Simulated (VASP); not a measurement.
# Local probes of CsSnBr3

Wanted: the field gradients at the nuclei of CsSnBr3. The cell has space group Pm-3m, a computed entry that need not be the common form of this compound. The start is a computed cell from the Materials Project.

Method: PBEsol; plane waves and PAW (Cs_sv, Sn_d, Br), in the first sound run; inputs show where later runs differ, in VASP 6.6.1.

### 1. Set-up

It takes space group Pm-3m (No. 221, cubic). The conventional cell has a = 5.839 Å, b = 5.839 Å, c = 5.839 Å, α = 90.00°, β = 90.00°, γ = 90.00°. Cs has 12 Br at 4.13 Å nearest. Sn has 6 Br at 2.92 Å nearest. Nearest to Br lie 2 Sn at 2.92 Å and 4 Cs at 4.13 Å. Farther neighbours and most contacts between anions are not listed.

Coordinates:

```
Cs Sn Br
1.0
     5.83901    0.00000    0.00000
     0.00000    5.83901    0.00000
     0.00000    0.00000    5.83901
Cs Sn Br
1 1 3
Direct
  0.00000 0.00000 0.00000
  0.50000 0.50000 0.50000
  0.50000 0.00000 0.50000
  0.50000 0.50000 0.00000
  0.00000 0.50000 0.50000
```

### 2. Relaxation

The atoms are relaxed first inside the given cell, which is kept (ISIF = 2), since local probes depend on the positions.

Contents of INCAR:

```
SYSTEM = CsSnBr3
PREC = Accurate
ENCUT = 400
EDIFF = 1E-06
NELM = 100
ISMEAR = 0
SIGMA = 0.05
LREAL = .FALSE.
ALGO = Normal
GGA = PS
NBANDS = 28
LWAVE = .FALSE.
LCHARG = .FALSE.
KPAR = 2
IBRION = 2
NSW = 60
ISIF = 2
EDIFFG = -0.01
```

Contents of POSCAR:

```
CsSnBr3
1.0
    5.8390056100      0.0000000000      0.0000000000
    0.0000000000      5.8390056100      0.0000000000
    0.0000000000      0.0000000000      5.8390056100
Cs Sn Br
1 1 3
Direct
    0.0000000000      0.0000000000      0.0000000000
    0.5000000000      0.5000000000      0.5000000000
    0.5000000000      0.0000000000      0.5000000000
    0.5000000000      0.5000000000      0.0000000000
    0.0000000000      0.5000000000      0.5000000000
```

Contents of KPOINTS:

```
Automatic mesh
0
Gamma
4 4 4
0 0 0
```

PAW data sets: Cs_sv, Sn_d and Br (PBE family, release 64).

The run is started by

```console
$ mpirun -np 2 vasp_std
```

Log:

```text
[banner, memory and clock lines left out]
running    2 mpi-ranks, on    1 nodes
 distrk:  each k-point on    1 cores,    2 groups
 distr:  one band on    1 cores,    1 groups

 POSCAR found type information on POSCAR CsSnBr
 POSCAR found :  3 types and       5 ions
|                                                                             |
|               ----> ADVICE to this user running VASP <----                  |
|                                                                             |
|     You enforced a specific xc type in the INCAR file but a different       |
|     [... a line on the potential file left out ...]
|     I HOPE YOU KNOW WHAT YOU ARE DOING!                                     |
|                                                                             |

 LDA part: xc-table for (Slater+PW92), standard interpolation
 POSCAR, INCAR and KPOINTS ok, starting setup
 FFT: planning ... GRIDC
 FFT: planning ... GRID_SOFT
 FFT: planning ... GRID
 WAVECAR not read
 entering main loop
       N       E                     dE             d eps       ncg     rms          rms(c)
DAV:   1     0.349251979158E+03    0.34925E+03   -0.16755E+04   560   0.125E+03
DAV:   2     0.278108221454E+02   -0.32144E+03   -0.31088E+03   672   0.285E+02
DAV:   3    -0.155919808584E+02   -0.43403E+02   -0.42514E+02   644   0.120E+02
DAV:   4    -0.171593956848E+02   -0.15674E+01   -0.15590E+01   700   0.275E+01
DAV:   5    -0.171952219634E+02   -0.35826E-01   -0.35802E-01   728   0.382E+00    0.516E+00
DAV:   6    -0.167675049970E+02    0.42772E+00   -0.75685E-01   784   0.494E+00    0.285E+00
DAV:   7    -0.167307345653E+02    0.36770E-01   -0.32325E-01   736   0.262E+00    0.946E-01
DAV:   8    -0.167357719946E+02   -0.50374E-02   -0.37500E-02   660   0.140E+00    0.161E-01
DAV:   9    -0.167361102324E+02   -0.33824E-03   -0.31203E-03   744   0.397E-01    0.763E-02
DAV:  10    -0.167364307265E+02   -0.32049E-03   -0.63332E-04   700   0.121E-01    0.443E-02
DAV:  11    -0.167364625504E+02   -0.31824E-04   -0.15489E-04   700   0.874E-02    0.893E-03
DAV:  12    -0.167364666331E+02   -0.40827E-05   -0.22519E-05   724   0.290E-02    0.103E-02
DAV:  13    -0.167364667066E+02   -0.73551E-07   -0.96784E-07   440   0.568E-03
   1 F= -.16736467E+02 E0= -.16736467E+02  d E =-.167365E+02
 curvature:   0.00 expect dE= 0.000E+00 dE for cont linesearch  0.000E+00
 trial: gam= 0.00000 g(F)=  0.000E+00 g(S)=  0.000E+00 ort = 0.000E+00 (trialstep = 0.100E+01)
 search vector abs. value=  0.100E-09
 reached required accuracy - stopping structural energy minimisation
```

Elapsed: 36 s, on 2 MPI ranks of AMD EPYC 7R43, shared host; peak memory 0.44 GiB; 70 s of CPU time.

Lines that name or quote the potential files are left out of all logs, and their timing lines are given in words.

Parts of OUTCAR (step 2):

```text
ion  position               nearest neighbor table
   1  0.000  0.000  0.000-
   2  0.500  0.500  0.500-   3 2.92   4 2.92   5 2.92   4 2.92   3 2.92   5 2.92
   3  0.500  0.000  0.500-   2 2.92   2 2.92
   4  0.500  0.500  0.000-   2 2.92   2 2.92
   5  0.000  0.500  0.500-   2 2.92   2 2.92

  LATTYP: Found a simple cubic cell.
 ALAT       =     5.8390056100

 Subroutine GETGRP returns: Found 48 space group operations
 (whereof 48 operations were pure point group operations)

The static configuration has the point symmetry O_h .

 Found     10 irreducible k-points:

   k-points           NKPTS =     10   k-points in BZ     NKDIM =     10   number of bands    NBANDS=     28

   dimension x,y,z NGX =    40 NGY =   40 NGZ =   40
   dimension x,y,z NGXF=    80 NGYF=   80 NGZF=   80

   ENCUT  =  400.0 eV  29.40 Ry    5.42 a.u.   9.52  9.52  9.52*2*pi/ulx,y,z

   NELECT =      44.0000    total number of electrons

 k-points in reciprocal lattice and weights: Automatic mesh
   0.00000000  0.00000000  0.00000000       0.016
   0.25000000  0.00000000  0.00000000       0.094
   0.50000000  0.00000000  0.00000000       0.047
   0.25000000  0.25000000  0.00000000       0.188
   0.50000000  0.25000000  0.00000000       0.188
   0.50000000  0.50000000  0.00000000       0.047
   0.25000000  0.25000000  0.25000000       0.125
   0.50000000  0.25000000  0.25000000       0.188
   0.50000000  0.50000000  0.25000000       0.094
   0.50000000  0.50000000  0.50000000       0.016

 average (electrostatic) potential at core
       1 -49.6581       2-105.4746       3 -64.0266       4 -64.0266       5 -64.0266

 E-fermi :   2.2483

 k-point     1 :       0.0000    0.0000    0.0000
  band No.  band energies     occupation
    ...
     18      -0.9311      2.00000
     19      -0.9311      2.00000
     20      -0.8003      2.00000
     21      -0.8003      2.00000
     22      -0.8003      2.00000
     23       4.1783      0.00000
     24       5.2711      0.00000
     25       5.2711      0.00000
     26       5.9036      0.00000
     27       5.9036      0.00000
    ...

 k-point     2 :       0.2500    0.0000    0.0000
  band No.  band energies     occupation
    ...
     18      -1.0141      2.00000
     19      -1.0033      2.00000
     20      -0.8678      2.00000
     21      -0.8678      2.00000
     22      -0.7049      2.00000
     23       4.7596      0.00000
     24       5.2143      0.00000
     25       5.6623      0.00000
     26       5.7349      0.00000
     27       6.1334      0.00000
    ...

 k-point     3 :       0.5000    0.0000    0.0000
  band No.  band energies     occupation
    ...
     18      -1.1127      2.00000
     19      -1.0717      2.00000
     20      -0.9195      2.00000
     21      -0.9195      2.00000
     22       0.0591      2.00000
     23       3.4700      0.00000
     24       5.6517      0.00000
     25       6.2498      0.00000
     26       6.3377      0.00000
     27       6.3385      0.00000
    ...

  Total       -0.8054840     -0.8054840     -0.8054840     -0.0000000      0.0000000      0.0000000
  in kB       -6.4826236     -6.4826236     -6.4826236     -0.0000000      0.0000000      0.0000000
  external PRESSURE =      -6.4826236 kB  Pullay stress =       0.0000000 kB

  energy-cutoff  :      400.00
  volume of cell :      199.07
      direct lattice vectors                 reciprocal lattice vectors
     5.839005610  0.000000000  0.000000000     0.171262038  0.000000000  0.000000000
     0.000000000  5.839005610  0.000000000     0.000000000  0.171262038  0.000000000
     0.000000000  0.000000000  5.839005610     0.000000000  0.000000000  0.171262038

 POSITION                                       TOTAL-FORCE (eV/Angst)
 -----------------------------------------------------------------------------------
      0.00000      0.00000      0.00000         0.000000      0.000000      0.000000
      2.91950      2.91950      2.91950         0.000000      0.000000      0.000000
      2.91950      0.00000      2.91950         0.000000      0.000000      0.000000
      2.91950      2.91950      0.00000         0.000000      0.000000      0.000000
      0.00000      2.91950      2.91950         0.000000      0.000000      0.000000
 -----------------------------------------------------------------------------------
    total drift:                                0.000000      0.000000     -0.000000

  FREE ENERGIE OF THE ION-ELECTRON SYSTEM (eV)
  ---------------------------------------------------
  free  energy   TOTEN  =       -16.7364667066 eV

  energy  without entropy=      -16.7364667066  energy(sigma->0) =      -16.73646671

 reached required accuracy - stopping structural energy minimisation

[... 3 further parts left out ...]
```

The PAW data sets were made with PBE, which is usual practice but a small mismatch for other functionals. The run keeps the 48 symmetry operations of its start, so it cannot find a distortion of lower symmetry.

The forces vanish from the start, and no atom moves.

This step gave:

- free energy (TOTEN): -16.74 eV
- Fermi energy: 2.248 eV
- pressure: -0.6483 GPa

The forces stay under 1e-4 eV/Å.

### 3. Local probes at LDA

This step: LDA; plane waves and PAW (Cs_sv, Sn_d, Br) (VASP 6.6.1).

Field gradients probe the charge near the nuclei, so LASPH is on and the cutoff is at least 1.4 times the default of the data sets; this run is at LDA.

Contents of INCAR:

```
SYSTEM = CsSnBr3
PREC = Accurate
ENCUT = 400
EDIFF = 1E-07
NELM = 100
ISMEAR = -1
SIGMA = 0.05
LREAL = .FALSE.
ALGO = Normal
GGA = CA
NBANDS = 28
LORBIT = 11
LWAVE = .FALSE.
LCHARG = .FALSE.
KPAR = 2
LEFG = .TRUE.
ICORELEVEL = 1
LASPH = .TRUE.
```

POSCAR is that of step 2.

Contents of KPOINTS:

```
Automatic mesh
0
Gamma
5 5 5
0 0 0
```

The run is started by

```console
$ mpirun -np 2 vasp_std
```

Log:

```text
[banner, memory and clock lines left out]
running    2 mpi-ranks, on    1 nodes
 distrk:  each k-point on    1 cores,    2 groups
 distr:  one band on    1 cores,    1 groups

 POSCAR found type information on POSCAR CsSnBr
 POSCAR found :  3 types and       5 ions
 [... a notice as in an earlier step ...]

 LDA part: xc-table for (Slater(with rela. corr.)+CA(PZ))
 , standard interpolation
 POSCAR, INCAR and KPOINTS ok, starting setup
 FFT: planning ... GRIDC
 FFT: planning ... GRID_SOFT
 FFT: planning ... GRID
 WAVECAR not read
 entering main loop
       N       E                     dE             d eps       ncg     rms          rms(c)
DAV:   1     0.353590201477E+03    0.35359E+03   -0.16728E+04   560   0.126E+03
DAV:   2     0.290499217106E+02   -0.32454E+03   -0.31244E+03   676   0.301E+02
DAV:   3    -0.165224158163E+02   -0.45572E+02   -0.45130E+02   636   0.124E+02
DAV:   4    -0.183544094129E+02   -0.18320E+01   -0.18223E+01   688   0.303E+01
DAV:   5    -0.184013300741E+02   -0.46921E-01   -0.46875E-01   720   0.445E+00    0.554E+00
DAV:   6    -0.179724387641E+02    0.42889E+00   -0.81125E-01   748   0.550E+00    0.302E+00
DAV:   7    -0.179304468546E+02    0.41992E-01   -0.29213E-01   736   0.266E+00    0.933E-01
DAV:   8    -0.179285584438E+02    0.18884E-02   -0.35791E-02   700   0.156E+00    0.167E-01
DAV:   9    -0.179281473167E+02    0.41113E-03   -0.36537E-03   824   0.401E-01    0.634E-02
DAV:  10    -0.179281622978E+02   -0.14981E-04   -0.29673E-04   712   0.911E-02    0.414E-02
DAV:  11    -0.179281522318E+02    0.10066E-04   -0.77847E-05   748   0.624E-02    0.898E-03
DAV:  12    -0.179281519151E+02    0.31669E-06   -0.96093E-06   700   0.139E-02    0.667E-03
DAV:  13    -0.179281519377E+02   -0.22563E-07   -0.42605E-07   668   0.358E-03
ion   1
     0.0000000     0.0000000     0.0000000    -0.0000000     0.0000000     0.0000000
     0.0000593     0.0000000     0.0000000    -0.0000000     0.0000000     0.0000000
     0.0000817     0.0000000     0.0000000    -0.0000000     0.0000000     0.0000000
     0.0001125     0.0000000     0.0000000    -0.0000000     0.0000000     0.0000000
     0.0001549     0.0000000     0.0000000    -0.0000000     0.0000000     0.0000000

     0.0000000     0.0000000     0.0000000    -0.0000000     0.0000000     0.0000000
     0.0000593     0.0000000     0.0000000    -0.0000000     0.0000000     0.0000000
     0.0000817     0.0000000     0.0000000    -0.0000000     0.0000000     0.0000000
     0.0001125     0.0000000     0.0000000    -0.0000000     0.0000000     0.0000000
     0.0001549     0.0000000     0.0000000    -0.0000000     0.0000000     0.0000000

ion   2
     0.0000000     0.0000000     0.0000000    -0.0000000    -0.0000000    -0.0000000
     0.0000571     0.0000000     0.0000000    -0.0000000    -0.0000000    -0.0000000
     0.0000787     0.0000000     0.0000000    -0.0000000    -0.0000000    -0.0000000
     0.0001083     0.0000000     0.0000000    -0.0000000    -0.0000000    -0.0000000
     0.0001492     0.0000000     0.0000000    -0.0000000    -0.0000000    -0.0000000

     0.0000000    -0.0000000    -0.0000000     0.0000000     0.0000000    -0.0000000
     0.0000571    -0.0000000    -0.0000000     0.0000000     0.0000000    -0.0000000
     0.0000787    -0.0000000    -0.0000000     0.0000000     0.0000000    -0.0000000
     0.0001083    -0.0000000    -0.0000000     0.0000000     0.0000000    -0.0000000
     0.0001492    -0.0000000    -0.0000000     0.0000000     0.0000000    -0.0000000

ion   3
     0.0000000    -0.0000000    -0.0000000     1.6724581     0.0000000     2.8967823
     0.0000501    -0.0000000    -0.0000000     1.6724580     0.0000000     2.8967823
     0.0000689    -0.0000000    -0.0000000     1.6724580     0.0000000     2.8967823
     0.0000949    -0.0000000    -0.0000000     1.6724580     0.0000000     2.8967822
     0.0001307    -0.0000000    -0.0000000     1.6724580     0.0000000     2.8967822

     0.0000000    -0.0000000     0.0000000    94.3727502     0.0000000   163.4583982
     0.0000501    -0.0000000     0.0000000    94.3682596     0.0000000   163.4506203
     0.0000689    -0.0000000     0.0000000    94.3657528     0.0000000   163.4462784
     0.0000949    -0.0000000     0.0000000    94.3616958     0.0000000   163.4392514
     0.0001307    -0.0000000     0.0000000    94.3551618     0.0000000   163.4279342

ion   4
     0.0000000     0.0000000    -0.0000000    -3.3449161    -0.0000000    -0.0000000
     0.0000501     0.0000000    -0.0000000    -3.3449161    -0.0000000    -0.0000000
     0.0000689     0.0000000    -0.0000000    -3.3449161    -0.0000000    -0.0000000
     0.0000949     0.0000000    -0.0000000    -3.3449160    -0.0000000    -0.0000000
     0.0001307     0.0000000    -0.0000000    -3.3449159    -0.0000000    -0.0000000

     0.0000000     0.0000000    -0.0000000  -188.7455005    -0.0000000    -0.0000000
     0.0000501     0.0000000    -0.0000000  -188.7365192    -0.0000000    -0.0000000
     0.0000689     0.0000000    -0.0000000  -188.7315056    -0.0000000    -0.0000000
     0.0000949     0.0000000    -0.0000000  -188.7233915    -0.0000000    -0.0000000
     0.0001307     0.0000000    -0.0000000  -188.7103236    -0.0000000    -0.0000000

ion   5
     0.0000000    -0.0000000    -0.0000000     1.6724581    -0.0000000    -2.8967823
     0.0000501    -0.0000000    -0.0000000     1.6724580    -0.0000000    -2.8967823
     0.0000689    -0.0000000    -0.0000000     1.6724580    -0.0000000    -2.8967823
     0.0000949    -0.0000000    -0.0000000     1.6724580    -0.0000000    -2.8967822
     0.0001307    -0.0000000    -0.0000000     1.6724580    -0.0000000    -2.8967822

     0.0000000     0.0000000     0.0000000    94.3727502     0.0000000  -163.4583982
     0.0000501     0.0000000     0.0000000    94.3682596     0.0000000  -163.4506203
     0.0000689     0.0000000     0.0000000    94.3657528     0.0000000  -163.4462784
     0.0000949     0.0000000     0.0000000    94.3616958     0.0000000  -163.4392514
     0.0001307     0.0000000     0.0000000    94.3551618     0.0000000  -163.4279342

   1 F= -.17928152E+02 E0= -.17928152E+02  d E =-.428216E-08
```

Run time: 30 s. Hardware: 2 MPI ranks; peak memory 0.35 GiB.

From OUTCAR (step 3):

```text
The static configuration has the point symmetry O_h .

 Found     10 irreducible k-points:

   NELECT =      44.0000    total number of electrons

 the core state eigenenergies are
   1-  1s -35783.7842  2s  -5607.1753  2p  -5028.5697  3s  -1160.5780  3p   -974.4790
       3d   -701.5800  4s   -213.6999  4p   -154.2207  4d    -67.6959
   2-  1s -29001.9967  2s  -4373.4360  2p  -3925.0686  3s   -839.5486  3p   -693.0977
       3d   -467.8222  4s   -128.2703  4p    -84.0270
   3-  1s -13308.5458  2s  -1725.1183  2p  -1520.5046  3s   -230.4454  3p   -165.8651
       3d    -59.1294
   4-  1s -13308.5458  2s  -1725.1183  2p  -1520.5046  3s   -230.4454  3p   -165.8651
       3d    -59.1294
   5-  1s -13308.5458  2s  -1725.1183  2p  -1520.5046  3s   -230.4454  3p   -165.8651
       3d    -59.1294

 E-fermi :   1.7692

 k-point     1 :       0.0000    0.0000    0.0000
  band No.  band energies     occupation
    ...
     18      -1.1182      2.00000
     19      -1.1182      2.00000
     20      -0.9858      2.00000
     21      -0.9858      2.00000
     22      -0.9858      2.00000
     23       3.7621      0.00000
     24       4.8959      0.00000
     25       4.8959      0.00000
     26       5.6126      0.00000
     27       5.6126      0.00000
    ...

 k-point     2 :       0.2000    0.0000    0.0000
  band No.  band energies     occupation
    ...
     18      -1.1745      2.00000
     19      -1.1720      2.00000
     20      -1.0358      2.00000
     21      -1.0358      2.00000
     22      -0.9659      2.00000
     23       4.1678      0.00000
     24       5.1347      0.00000
     25       5.2123      0.00000
     26       5.4783      0.00000
     27       5.7602      0.00000
    ...

  Total       -2.4949476     -2.4949476     -2.4949476      0.0000000      0.0000000     -0.0000000
  in kB      -20.0796127    -20.0796127    -20.0796127      0.0000000      0.0000000     -0.0000000
  external PRESSURE =     -20.0796127 kB  Pullay stress =       0.0000000 kB

  FREE ENERGIE OF THE ION-ELECTRON SYSTEM (eV)
  ---------------------------------------------------
  free  energy   TOTEN  =       -17.9281519377 eV

  energy  without entropy=      -17.9281519334  energy(sigma->0) =      -17.92815194

 Electric field gradients after diagonalization (V/A^2)
 (convention: |V_zz| > |V_xx| > |V_yy|)
----------------------------------------------------------------------
 ion       V_xx      V_yy      V_zz     asymmetry (V_yy - V_xx)/ V_zz
----------------------------------------------------------------------
   1      -0.000    -0.000    -0.000      -0.723
   2       0.000    -0.000    -0.000       0.998
   3    -119.282  -119.282   238.564       0.000
   4    -119.282  -119.282   238.564       0.000
   5    -119.282  -119.282   238.564       0.000
----------------------------------------------------------------------

 total charge
# of ion       s       p       d       tot
------------------------------------------
    1        1.887   4.665   0.013   6.565
    2        1.409   0.603  10.003  12.015
    3        1.607   3.195   0.010   4.812
    4        1.607   3.195   0.010   4.812
    5        1.607   3.195   0.010   4.812
--------------------------------------------------
tot          8.118  14.852  10.045  33.015

[... 8 parts as in an earlier step ...]

[... 5 further parts left out ...]
```

The PAW data sets were made with PBE, though LDA sets exist; this is a small mismatch.

Numbers from this step:

```
free energy (TOTEN) : -17.93 eV
Fermi energy        : 1.769 eV
pressure            : -2.008 GPa
```

Electric field gradients, by row:

| atom | Vxx (V/Å²) | Vyy (V/Å²) | Vzz (V/Å²) | asymmetry |
| --- | --- | --- | --- | --- |
| Cs1 | 0 | 0 | 0 | - |
| Sn2 | 0 | 0 | 0 | - |
| Br3 | -119.3 | -119.3 | 238.6 | 0 |
| Br4 | -119.3 | -119.3 | 238.6 | 0 |
| Br5 | -119.3 | -119.3 | 238.6 | 0 |

The largest gradient is 238.6 V/Å², at Br3.

(Part 1 of 3 ends here.)

[Lines on the potential files, build, host, timing and source positions are cut from VASP's logs without a mark.]

[Logs are printed without paths, hosts, clocks, repeated set-up lines and the standing remarks that a program may print on its own settings, such as how far it seeks lower states.]

[Hosts, paths, dates, database ids (printed as entryN), source tags and the programs' standing remarks are cut or masked in the printed files.]
